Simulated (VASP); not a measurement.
# CeNiC2 with rev-vdW-DF2 + U: from relaxation to properties, part 3 of 3

What structure does CeNiC2 take at this level, and what are its properties? The start is a computed cell from the Materials Project.

VASP 6.6.1, plane waves and PAW; the level of theory is named at each step.

Still holding for the runs below: DFT+U on an f shell has many metastable occupations, and no search among them was made. A U on the itinerant d states of such a compound is hard to justify; it moves the bands at the Fermi level.

So far. Step 19 (Volume scan with rev-vdW-DF2 + U (run 7)): The pressure falls from -6.28 to -8.92 GPa. The parabola predicted -8.83 GPa, +0.09 GPa off. Step 21 (Fit for rev-vdW-DF2 + U): The fitted volume lies +0.02 % from the relaxed one. The atoms bear forces along the scan, since they were held; freeing them would lower the modulus. The relaxed cell has a, b, c = 3.811, 4.499, 6.020 Å (conventional setting).

**22. Independent-particle dielectric function (rev-vdW-DF2 + U)**

This step: rev-vdW-DF2, DFT+U (Ce f 7 eV, Ni d 3 eV), zero-moment start; plane waves and PAW (Ce, Ni, C) (VASP 6.6.1).

LOPTICS sums transitions from filled to empty bands. The mesh is finer than in the run before. NBANDS is raised for it.

INCAR

```
SYSTEM = CeNiC2
PREC = Accurate
ENCUT = 520
EDIFF = 1E-06
NELM = 150
ISMEAR = 0
SIGMA = 0.05
LREAL = .FALSE.
ALGO = Normal
GGA = MK
AGGAC = 0
LUSE_VDW = .TRUE.
PARAM1 = 0.1234
PARAM2 = 0.711357
ZAB_VDW = -1.8867
LASPH = .TRUE.
NBANDS = 47
ISPIN = 2
MAGMOM = -0 0 -0 -0
LDAU = .TRUE.
LDAUTYPE = 2
LDAUL = 3 2 -1
LDAUU = 7 3 0
LDAUJ = 0 0 0
LDAUPRINT = 1
LMAXMIX = 6
AMIX = 0.2
BMIX = 1E-04
AMIX_MAG = 0.8
BMIX_MAG = 1E-04
LORBIT = 11
LWAVE = .FALSE.
LCHARG = .FALSE.
KPAR = 8
LOPTICS = .TRUE.
NEDOS = 1500
CSHIFT = 0.1
```

POSCAR

```
CeNiC2
1.0
    3.8111389181      0.0000000000      0.0000000000
    0.0000000000      2.2493588196      3.0099709958
    0.0000000000     -2.2493588196      3.0099709958
Ce Ni C
1 1 2
Direct
    0.0000000000      0.9936392769      0.9936392769
    0.5000000000      0.5970807713      0.5970807713
    0.5000000000      0.4448709798      0.1360089718
    0.5000000000      0.1360089718      0.4448709798
```

KPOINTS

```
Automatic mesh
0
Gamma
8 8 8
0 0 0
```

Potentials, in the order of the species: Ce, Ni and C (PBE family, release 64).

The run is started by

```console
$ mpirun -np 8 vasp_std
```

Run time: 1.7 min. Hardware: 8 MPI ranks of AMD EPYC 9R45, shared host; peak memory 8.3 GiB.

These are independent-particle spectra without excitons or local fields, and fine structure depends on the mesh and on CSHIFT. The intraband (Drude) part is not in this spectrum.

Numbers from this step:

```yaml
scf_cycles: 26
bands: 47
irreducible_k_points: 105
free_energy_toten: -20.06 eV
energy_at_zero_smearing: -20.06 eV
fermi_energy: 8.931 eV
pressure: -0.1324 GPa
```

The imaginary dielectric function has structure finer than the step of the table below, so its rows give means over 0.5 eV, whole bins alone (the curve runs from 0 to 25.0 eV). Peaks (eV: height): xx 0.31: 33.3, 1.46: 13.9; yy 0.31: 75.1, 1.46: 20.9; zz 0.21: 48.5, 1.56: 28.4.

Table of imaginary dielectric function by photon energy; means over each step:

| photon energy (eV) | xx | yy | zz |
| --- | --- | --- | --- |
| 0.5 | 22.4 | 35.1 | 29.0 |
| 1.0 | 11.5 | 10.9 | 17.7 |
| 1.5 | 12.3 | 17.9 | 24.6 |
| 2.0 | 11.9 | 13.4 | 17.7 |
| 2.5 | 9.57 | 10.8 | 11.4 |
| 3.0 | 9.04 | 11.5 | 11.1 |
| 3.5 | 9.25 | 11.4 | 9.86 |
| 4.0 | 8.14 | 9.37 | 8.46 |
| 4.5 | 7.69 | 8.19 | 8.54 |
| 5.0 | 6.13 | 7.06 | 7.41 |
| 5.5 | 5.68 | 7.84 | 6.89 |
| 6.0 | 6.09 | 7.17 | 7.75 |
| 6.5 | 5.73 | 8.32 | 7.29 |
| 7.0 | 5.92 | 6.16 | 6.26 |
| 7.5 | 6.20 | 5.57 | 6.02 |
| 8.0 | 5.48 | 5.46 | 4.83 |
| 8.5 | 5.32 | 4.08 | 4.37 |
| 9.0 | 5.61 | 3.02 | 3.53 |
| 9.5 | 5.50 | 2.64 | 2.81 |
| 10.0 | 4.67 | 2.99 | 2.88 |
| 10.5 | 3.21 | 2.96 | 3.17 |
| 11.0 | 2.74 | 3.30 | 2.80 |
| 11.5 | 2.36 | 3.02 | 2.47 |
| 12.0 | 1.91 | 2.63 | 2.13 |
| 12.5 | 1.84 | 2.14 | 1.82 |
| 13.0 | 1.47 | 1.80 | 1.44 |
| 13.5 | 1.20 | 1.46 | 1.36 |
| 14.0 | 1.44 | 1.69 | 1.73 |
| 14.5 | 1.39 | 1.99 | 1.94 |
| 15.0 | 1.23 | 1.80 | 1.39 |
| 15.5 | 1.13 | 1.50 | 1.32 |
| 16.0 | 1.02 | 1.42 | 1.17 |
| 16.5 | 0.973 | 1.21 | 1.13 |
| 17.0 | 0.912 | 1.23 | 1.00 |
| 17.5 | 0.964 | 1.31 | 1.06 |
| 18.0 | 1.03 | 1.55 | 1.54 |
| 18.5 | 1.20 | 1.71 | 1.55 |
| 19.0 | 1.37 | 1.94 | 1.45 |
| 19.5 | 1.51 | 2.10 | 1.54 |
| 20.0 | 1.32 | 1.90 | 1.49 |
| 20.5 | 1.28 | 2.13 | 1.43 |
| 21.0 | 1.54 | 2.02 | 1.71 |
| 21.5 | 1.80 | 2.06 | 2.18 |
| 22.0 | 1.84 | 1.60 | 1.82 |
| 22.5 | 1.95 | 1.41 | 1.67 |
| 23.0 | 2.13 | 1.32 | 1.63 |
| 23.5 | 1.79 | 1.22 | 1.62 |
| 24.0 | 1.76 | 1.36 | 1.81 |
| 24.5 | 1.72 | 1.22 | 1.79 |

Real dielectric function against photon energy:

| photon energy (eV) | xx | yy | zz |
| --- | --- | --- | --- |
| 0.0 | 59.1 | 88.3 | 84.2 |
| 0.5 | 10.1 | -1.85 | 16.6 |
| 1.0 | 11.5 | 17.6 | 20.1 |
| 1.5 | 11.2 | 11.9 | 14.0 |
| 2.0 | 7.40 | 7.76 | 1.94 |
| 2.5 | 5.47 | 6.85 | 3.93 |
| 3.0 | 5.80 | 5.77 | 2.71 |
| 3.5 | 3.76 | 4.28 | 2.81 |
| 4.0 | 3.78 | 1.63 | 2.68 |
| 4.5 | 1.74 | 1.57 | 1.87 |
| 5.0 | 2.20 | 2.68 | 0.852 |
| 5.5 | 2.55 | 2.51 | 2.24 |
| 6.0 | 2.52 | 1.15 | 1.19 |
| 6.5 | 1.84 | 0.713 | 0.293 |
| 7.0 | 1.87 | -0.904 | -0.475 |
| 7.5 | 1.40 | -0.102 | -0.699 |
| 8.0 | 0.699 | -1.29 | -1.26 |
| 8.5 | 0.451 | -1.59 | -1.39 |
| 9.0 | 0.300 | -0.974 | -1.31 |
| 9.5 | -0.456 | -0.270 | -0.821 |
| 10.0 | -2.04 | 0.140 | -0.288 |
| 10.5 | -1.68 | 0.152 | -0.446 |
| 11.0 | -1.15 | -0.295 | -0.594 |
| 11.5 | -1.33 | -0.266 | -0.876 |
| 12.0 | -0.743 | -0.715 | -0.560 |
| 12.5 | -0.586 | -0.642 | -0.549 |
| 13.0 | -0.673 | -0.394 | -0.374 |
| 13.5 | -0.179 | -0.0729 | 0.119 |
| 14.0 | -0.00779 | 0.503 | 0.567 |
| 14.5 | -0.0623 | 0.220 | -0.278 |
| 15.0 | -0.0945 | -0.0841 | -0.157 |
| 15.5 | 0.0551 | 0.0457 | 0.0644 |
| 16.0 | 0.207 | 0.172 | 0.156 |
| 16.5 | 0.322 | 0.330 | 0.435 |
| 17.0 | 0.577 | 0.499 | 0.457 |
| 17.5 | 0.713 | 0.851 | 0.817 |
| 18.0 | 0.886 | 0.901 | 1.08 |
| 18.5 | 0.951 | 0.914 | 0.590 |
| 19.0 | 0.928 | 0.787 | 0.642 |
| 19.5 | 0.695 | 0.600 | 0.667 |
| 20.0 | 0.640 | 0.304 | 0.549 |
| 20.5 | 0.855 | 0.384 | 0.597 |
| 21.0 | 1.02 | -0.0236 | 1.08 |
| 21.5 | 0.716 | -0.185 | 0.400 |
| 22.0 | 0.727 | -0.494 | 0.0422 |
| 22.5 | 0.604 | -0.316 | 0.0142 |
| 23.0 | 0.109 | -0.230 | -0.0665 |
| 23.5 | -0.122 | -0.181 | -0.0282 |
| 24.0 | -0.142 | -0.233 | 0.0356 |
| 24.5 | -0.310 | -0.429 | -0.719 |

**23. Results**

| Item | Value |
| --- | --- |
| relaxed volume | 12.90 Å³/atom |
| relaxed conventional cell a, b, c | 3.811, 4.499, 6.020 Å |
| space group after relaxing, within 0.02 Å | Amm2 (No. 38) |
| moment of the cell | 0 μB |
| band gap | none, a metal |
| DOS at the Fermi level | 3.88 states/eV/cell |
| bulk modulus from the fit | 173 GPa |
| volume from the fit | 12.9 Å³/atom |

In words: With rev-vdW-DF2 + U, CeNiC2 relaxes to 12.90 Å³/atom in space group Amm2 (held by the symmetry of the run), comes out as a metal and has a bulk modulus of 173 GPa at fixed shape and positions, an upper bound. Not obtained: magnetic order: antiferromagnetic, q = (0, 0, 1/2), because the run did not converge. Not obtained: magnetic order: antiferromagnetic, q = (1/2, 1/2, 1/2), because the run did not converge. Not obtained: magnetic order: antiferromagnetic, q = (1/2, 1/2, 0), because the run hit its time limit. Band structure (rev-vdW-DF2 + U): Of the bands kept, 3 cross the Fermi level on this path. Spin-orbit coupling is left out, and with elements this heavy it would split and shift bands near the Fermi level. The k-sampling is coarse for a metal, so the Fermi level, pressures and the shape of the cell carry errors. In such a metal, moments, volume and the states at the Fermi level hinge on the chosen U. No search among competing phases was made, and a listed structure need not be the one stable at ambient conditions. All values are for a static lattice at zero temperature.

[Lines on the potential files, build, host, timing and source positions are cut from VASP's logs without a mark.]

[Logs are printed without paths, hosts, clocks, repeated set-up lines and the standing remarks that a program may print on its own settings, such as how far it seeks lower states.]

[Hosts, paths, dates, database ids (printed as entryN), source tags and the programs' standing remarks are cut or masked in the printed files.]

[A measured line is paired with the nearest computed mode of its activity, which favours agreement.]

[In band tables of VASP the shares of atoms and orbitals are scaled to a sum of 1 inside the atoms' spheres.]
